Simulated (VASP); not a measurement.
# MnO2 (P-3m1) in VASP: single point with PBE+U

Aim: the single point of MnO2 with PBE+U.

Program: VASP 6.6.1. These are calculated values, not measurements. Logs are shortened: lines on timing, memory, paths and dates and some standing lists are left out, and cuts for length are marked.

### Step 1. The cell of the first run

Symmetry: P-3m1, No. 164, trigonal system. Conventional cell: a = 2.717 Å, b = 2.717 Å, c = 4.376 Å, α = 90.00°, β = 90.00°, γ = 120.00°. Mn (site symmetry -3m) has 6 O at 1.81 Å within 2.4 Å. O (site symmetry 3m) has 3 Mn at 1.81 Å and 3 O at 2.39 Å within 2.4 Å.

### Step 2. Single point, PBE+U

File INCAR:

```
SYSTEM = MnO2
PREC = Accurate
ENCUT = 520
EDIFF = 1E-7
ISMEAR = -1
SIGMA = 0.05
LREAL = .False.
LASPH = .True.
NELM = 150
ALGO = Normal
ISIF = 2
LWAVE = .False.
LCHARG = .True.
LMAXMIX = 4
LDAU = .True.
LDAUTYPE = 2
LDAUL = 2 -1
LDAUU = 2 0
LDAUJ = 0 0
LDAUPRINT = 1
GGA = PE
LELF = .True.
LVHAR = .True.
NBANDS = 20
```

File KPOINTS:

```
Automatic mesh
0
Gamma
  8 8 4
  0 0 0
```

File POSCAR:

```
MnO2
1.0
    2.7165159900      0.0000000000      0.0000000000
   -1.3582579900      2.3525718500      0.0000000000
    0.0000000000      0.0000000000      4.3757619800
Mn O
1 2
Direct
    0.0000000000      0.0000000000      0.5000000000
    0.6666666700      0.3333333300      0.2937074300
    0.3333333300      0.6666666700      0.7062925700
```

Potentials or basis: VASP PAW PBE potentials, release 64 (Mn_pv, O).

Started as:

```
> cat potpaw_PBE.64/Mn_pv/POTCAR potpaw_PBE.64/O/POTCAR > POTCAR
> mpirun -np 1 vasp_std > vasp.out
```

OUTCAR:

```text
SYSTEM = MnO2
   PREC = Accurate
   ENCUT = 520
   EDIFF = 1E-7
   ISMEAR = -1
   LREAL = .False.
   LASPH = .True.
   NELM = 150
   ISIF = 2
   GGA = PE

 ion  position               nearest neighbor table
   1  0.000  0.000  0.500-   2 1.81   3 1.81   3 1.81   2 1.81   2 1.81   3 1.81
   2  0.667  0.333  0.294-   1 1.81   1 1.81   1 1.81
   3  0.333  0.667  0.706-   1 1.81   1 1.81   1 1.81

  LATTYP: Found a hexagonal cell.
 ALAT       =     2.7165159900
 C/A-ratio  =     1.6107992723

  Lattice vectors:

 A1 = (   2.7165159900,   0.0000000000,   0.0000000000)
 A2 = (  -1.3582579900,   2.3525718500,   0.0000000000)
 A3 = (   0.0000000000,   0.0000000000,   4.3757619800)

Analysis of symmetry for initial positions (statically):
=====================================================================
 Subroutine PRICEL returns:
 Original cell was already a primitive cell.

 Routine SETGRP: Setting up the symmetry group for a
 hexagonal supercell.

 Subroutine GETGRP returns: Found 12 space group operations
 (whereof 12 operations were pure point group operations)
 out of a pool of 24 trial point group operations.

The static configuration has the point symmetry D_3d.

Analysis of symmetry for dynamics (positions and initial velocities):
=====================================================================
 Subroutine PRICEL returns:
 Original cell was already a primitive cell.

 Routine SETGRP: Setting up the symmetry group for a
 hexagonal supercell.

 Subroutine GETGRP returns: Found 12 space group operations
 (whereof 12 operations were pure point group operations)
 out of a pool of 24 trial point group operations.

The dynamic configuration has the point symmetry D_3d.

 Subroutine INISYM returns: Found 12 space group operations
 (whereof 12 operations are pure point group operations),
 and found     1 'primitive' translations

----------------------------------------------------------------------------------------

                                     Primitive cell

  volume of cell :      27.9646

  direct lattice vectors                    reciprocal lattice vectors
     2.716515990  0.000000000  0.000000000     0.368118577  0.212533359  0.000000000
    -1.358257990  2.352571850  0.000000000     0.000000000  0.425066720  0.000000000
     0.000000000  0.000000000  4.375761980     0.000000000  0.000000000  0.228531626

  length of vectors
     2.716515990  2.716515981  4.375761980     0.425066719  0.425066720  0.228531626

  position of ions in fractional coordinates (direct lattice)
     0.000000000  0.000000000  0.500000000
     0.666666670  0.333333330  0.293707430
     0.333333330  0.666666670  0.706292570

  ion indices of the primitive-cell ions
   primitive index   ion index
                 1           1
                 2           2
                 3           3

----------------------------------------------------------------------------------------

 KPOINTS: Automatic mesh

Automatic generation of k-mesh.
 Grid dimensions read from file:
 generate k-points for:    8    8    4

 Generating k-lattice:

  Cartesian coordinates                     Fractional coordinates (reciprocal lattice)
     0.046014822  0.026566670  0.000000000     0.125000000  0.000000000  0.000000000
     0.000000000  0.053133340  0.000000000     0.000000000  0.125000000  0.000000000
     0.000000000  0.000000000  0.057132906     0.000000000  0.000000000  0.250000000

  Length of vectors
     0.053133340  0.053133340  0.057132906

  Shift w.r.t. Gamma in fractional coordinates (k-lattice)
     0.000000000  0.000000000  0.000000000

 Subroutine IBZKPT returns following result:
 ===========================================

 Found     35 irreducible k-points:

 Following reciprocal coordinates:
            Coordinates               Weight
  0.000000  0.000000  0.000000      1.000000
  0.125000 -0.000000  0.000000      6.000000
  0.250000 -0.000000  0.000000      6.000000
  0.375000 -0.000000  0.000000      6.000000
  0.500000 -0.000000  0.000000      3.000000
  0.125000  0.125000  0.000000      6.000000
[... 16 lines left out ...]
 -0.125000  0.500000  0.250000     12.000000
  0.250000  0.250000  0.250000     12.000000
 [... further k-points ...]
   k-points           NKPTS =     35   k-points in BZ     NKDIM =     35   number of bands    NBANDS=     20
   number of dos      NEDOS =    301   number of ions     NIONS =      3
   total plane-waves  NPLWV =  14400
   dimension x,y,z NGX =    20 NGY =   20 NGZ =   36
   dimension x,y,z NGXF=    40 NGYF=   40 NGZF=   72
   ions per type =               1   2
   NGX,Y,Z   is equivalent  to a cutoff of  12.24, 12.24, 13.68 a.u.
   NGXF,Y,Z  is equivalent  to a cutoff of  24.48, 24.48, 27.35 a.u.
 SYSTEM =  MnO2
   PREC   = accura    normal or accurate (medium, high low for compatibility)
   ISTART =      0    job   : 0-new  1-cont  2-samecut
   ICHARG =      2    charge: 1-file 2-atom 10-const
   ISPIN  =      1    spin polarized calculation?
   LNONCOLLINEAR =      F non collinear calculations
   LSORBIT =      F    spin-orbit coupling
   LASPH  =      T    aspherical Exc in radial PAW
   ENCUT  =  520.0 eV  38.22 Ry    6.18 a.u.   5.05  5.05  8.14*2*pi/ulx,y,z
   NELM   =    150;   NELMIN=  2; NELMDL= -5     # of ELM steps
   EDIFF  = 0.1E-06   stopping-criterion for ELM
   LREAL  =      F    real-space projection
   EDIFFG = 0.1E-05   stopping-criterion for IOM
   NSW    =      0    number of steps for IOM
   IBRION =     -1    ionic relax: 0-MD 1-quasi-New 2-CG
   NFREE  =      0    steps in history (QN), initial steepest desc. (CG)
   ISIF   =      2    stress and relaxation
   ISYM   =      2    0-nonsym 1-usesym 2-fastsym
   POTIM  = 0.5000    time-step for ionic-motion
   TEBEG  =    0.0;   TEEND  =   0.0 temperature during run
   PSTRESS=    0.0 pullay stress
   NELECT =      25.0000    total number of electrons
   NUPDOWN=      -1.0000    fix difference up-down
   EMIN   =  10.00;   EMAX   =-10.00  energy-range for DOS
   EFERMI =   0.00;   METHOD = LEGACY
   ISMEAR =    -1;   SIGMA  =   0.05  broadening in eV -4-tet -1-fermi 0-gaus
   EFERMI_NEDOS =   21; number of points for ismear=-14 and -15
   IALGO  =     38    algorithm
   IMIX   =      4    mixing-type and parameters
     AMIX     =   0.40;   BMIX     =  1.00
     AMIX_MAG =   1.60;   BMIX_MAG =  1.00
  volume/ion in A,a.u.               =       9.32        62.90
  Fermi-wavevector in a.u.,A,eV,Ry     =   1.577073  2.980236 33.839869  2.487160
  Thomas-Fermi vector in A             =   2.677810
   LORBIT       =      0    0 simple, 1 ext, 2 COOP (PROOUT), +10 PAW based schemes
 LDA+U is selected, type is set to LDAUTYPE =  2
   angular momentum for each species LDAUL =     2   -1
   U (eV)           for each species LDAUU =   2.0  0.0
   J (eV)           for each species LDAUJ =   0.0  0.0
   GGA     = PE    functional components
   LHFCALC =     F    Hartree Fock is set to
   AEXX    =    0.0000 exact exchange contribution
   IVDW    =     0    specifies the selected vdW correction
   LEPSILON=     F    determine dielectric tensor
   LRPA    =     F    only Hartree local field effects (RPA)
 non-spin polarized calculation
  energy-cutoff  :      520.00
  volume of cell :       27.96
 maximum number of plane-waves:       772
   NGX = 11   NGY = 11   NGZ = 17

atom =   1  type =  1  l = 2

 onsite density matrix

spin component  1

  0.5293 -0.0000 -0.0000  0.0796 -0.0000
 -0.0000  0.5098 -0.0000  0.0000  0.0796
 -0.0000 -0.0000  0.5726 -0.0000 -0.0000
  0.0796  0.0000 -0.0000  0.5098  0.0000
 -0.0000  0.0796 -0.0000  0.0000  0.5293

spin component  2

  0.5293 -0.0000 -0.0000  0.0796 -0.0000
 -0.0000  0.5098 -0.0000  0.0000  0.0796
 -0.0000 -0.0000  0.5726 -0.0000 -0.0000
  0.0796  0.0000 -0.0000  0.5098  0.0000
 -0.0000  0.0796 -0.0000  0.0000  0.5293

 occupancies and eigenvectors

  o =  0.4394  v =  0.1995  0.7142 -0.0000 -0.2256 -0.6318  0.0000  0.0000  0.0000  0.0000  0.0000      0.0000  0.0000  0.0000  0.0000  0.0000  0.0000  0.0000  0.0000  0.0000  0.0000
  o =  0.4394  v =  0.0000  0.0000  0.0000  0.0000  0.0000  0.1995  0.7142 -0.0000 -0.2256 -0.6318      0.0000  0.0000  0.0000  0.0000  0.0000  0.0000  0.0000  0.0000  0.0000  0.0000
  o =  0.4394  v = -0.6318  0.2256 -0.0000  0.7142 -0.1995  0.0000  0.0000  0.0000  0.0000  0.0000      0.0000  0.0000  0.0000  0.0000  0.0000  0.0000  0.0000  0.0000  0.0000  0.0000
  o =  0.4394  v =  0.0000  0.0000  0.0000  0.0000  0.0000 -0.6318  0.2256 -0.0000  0.7142 -0.1995      0.0000  0.0000  0.0000  0.0000  0.0000  0.0000  0.0000  0.0000  0.0000  0.0000
  o =  0.5726  v = -0.0000 -0.0000 -1.0000 -0.0000 -0.0000  0.0000  0.0000  0.0000  0.0000  0.0000      0.0000  0.0000  0.0000  0.0000  0.0000  0.0000  0.0000  0.0000  0.0000  0.0000
  o =  0.5726  v =  0.0000  0.0000  0.0000  0.0000  0.0000 -0.0000 -0.0000 -1.0000 -0.0000 -0.0000      0.0000  0.0000  0.0000  0.0000  0.0000  0.0000  0.0000  0.0000  0.0000  0.0000
  o =  0.5997  v =  0.0000  0.0000  0.0000  0.0000  0.0000  0.2256 -0.6318  0.0000  0.1995 -0.7142      0.0000  0.0000  0.0000  0.0000  0.0000  0.0000  0.0000  0.0000  0.0000  0.0000
  o =  0.5997  v =  0.2256 -0.6318  0.0000  0.1995 -0.7142  0.0000  0.0000  0.0000  0.0000  0.0000      0.0000  0.0000  0.0000  0.0000  0.0000  0.0000  0.0000  0.0000  0.0000  0.0000
  o =  0.5997  v =  0.7142  0.1995 -0.0000  0.6318  0.2256  0.0000  0.0000  0.0000  0.0000  0.0000      0.0000  0.0000  0.0000  0.0000  0.0000  0.0000  0.0000  0.0000  0.0000  0.0000
  o =  0.5997  v =  0.0000  0.0000  0.0000  0.0000  0.0000  0.7142  0.1995 -0.0000  0.6318  0.2256      0.0000  0.0000  0.0000  0.0000  0.0000  0.0000  0.0000  0.0000  0.0000  0.0000

 number of electron      25.0000000 magnetization

 Free energy of the ion-electron system (eV)
  ---------------------------------------------------
  ext. energy  EPLUGINS =         0.00000000
  ---------------------------------------------------
  free energy    TOTEN  =       -19.81512659 eV

  energy without entropy =      -19.78323088  energy(sigma->0) =      -19.79917874

 E-fermi :   5.1909     XC(G=0): -11.6617

 val. band max:        5.1872078353   @ k =   0.2500   0.2500   0.2500
 cond. band min:       5.2074176788   @ k =   0.2500   0.2500   0.5000
 fundamental gap:      0.0202098434
 Fermi energy:         5.1908661718

 k-point     1 :       0.0000    0.0000    0.0000
  band No.  band energies     occupation
      1     -43.6284      2.00000
      2     -43.6284      2.00000
      3     -43.4967      2.00000
      4     -15.9371      2.00000
      5     -12.9967      2.00000
      6      -2.1429      2.00000
[... 12 lines left out ...]
     19      21.5752      0.00000
[... 513 lines left out ...]
      4     -13.9151      2.00000
      5     -13.6407      2.00000
      6      -1.7282      2.00000
[... 12 lines left out ...]
     19      21.0534      0.00000
     20      22.4469      0.00000

 [... further k-points ...]
[... 5 lines left out ...]
  --------------------------------------------------------------------------------------
  -------------------------------------------------------------------------------------
  Total        6.9869704      6.9869704      5.3850035      0.0000000      0.0000000      0.0000000
  in kB      400.3046515    400.3046490    308.5231233      0.0000009      0.0000000      0.0000000
  external PRESSURE =     369.7108079 kB  Pullay stress =       0.0000000 kB

 VOLUME and BASIS-vectors are now :
 -----------------------------------------------------------------------------
  energy-cutoff  :      520.00
  volume of cell :       27.96
      direct lattice vectors                 reciprocal lattice vectors
     2.716515990  0.000000000  0.000000000     0.368118577  0.212533359  0.000000000
    -1.358257990  2.352571850  0.000000000     0.000000000  0.425066720  0.000000000
     0.000000000  0.000000000  4.375761980     0.000000000  0.000000000  0.228531626

 POSITION                                       TOTAL-FORCE (eV/Angst)
 -----------------------------------------------------------------------------------
      0.00000      0.00000      2.18788         0.000000      0.000000      0.000000
      1.35826      0.78419      1.28519        -0.000000     -0.000000     -2.633485
     -0.00000      1.56838      3.09057         0.000000      0.000000      2.633485
 -----------------------------------------------------------------------------------
    total drift:                               -0.000000     -0.000000      0.000000

  FREE ENERGIE OF THE ION-ELECTRON SYSTEM (eV)
  ---------------------------------------------------
  free  energy   TOTEN  =       -19.8151265917 eV

  energy  without entropy=      -19.7832308846  energy(sigma->0) =      -19.79917874
```

It took 10 s on 1 thread of Intel Xeon 6975P-C (Granite Rapids), shared host; peak memory 0.14 GiB.

Results:

```yaml
Free_energy: -19.8151 eV
Pressure: 37.0 GPa
Largest_force: 2.633 eV/Å
```

Forces in eV/Å, atoms in the order of the input:
```
Mn   0.000  0.000  0.000
O    0.000  0.000 -2.633
O    0.000  0.000  2.633
```

Eigenvalues of the final occupation matrices:
```
    site  spin  trace               eigenvalues
site 1 d     1   2.65  0.44 0.44 0.57 0.60 0.60
site 1 d     2   2.65  0.44 0.44 0.57 0.60 0.60
```

Caveat: an odd number of electrons without spin polarisation forces a metal; a magnetic or distorted state may lie lower; the run has no spin polarisation; U without spin polarisation on a metal has little footing. Spin polarisation is off, so any magnetic state and its effect on volume and gap are missing.
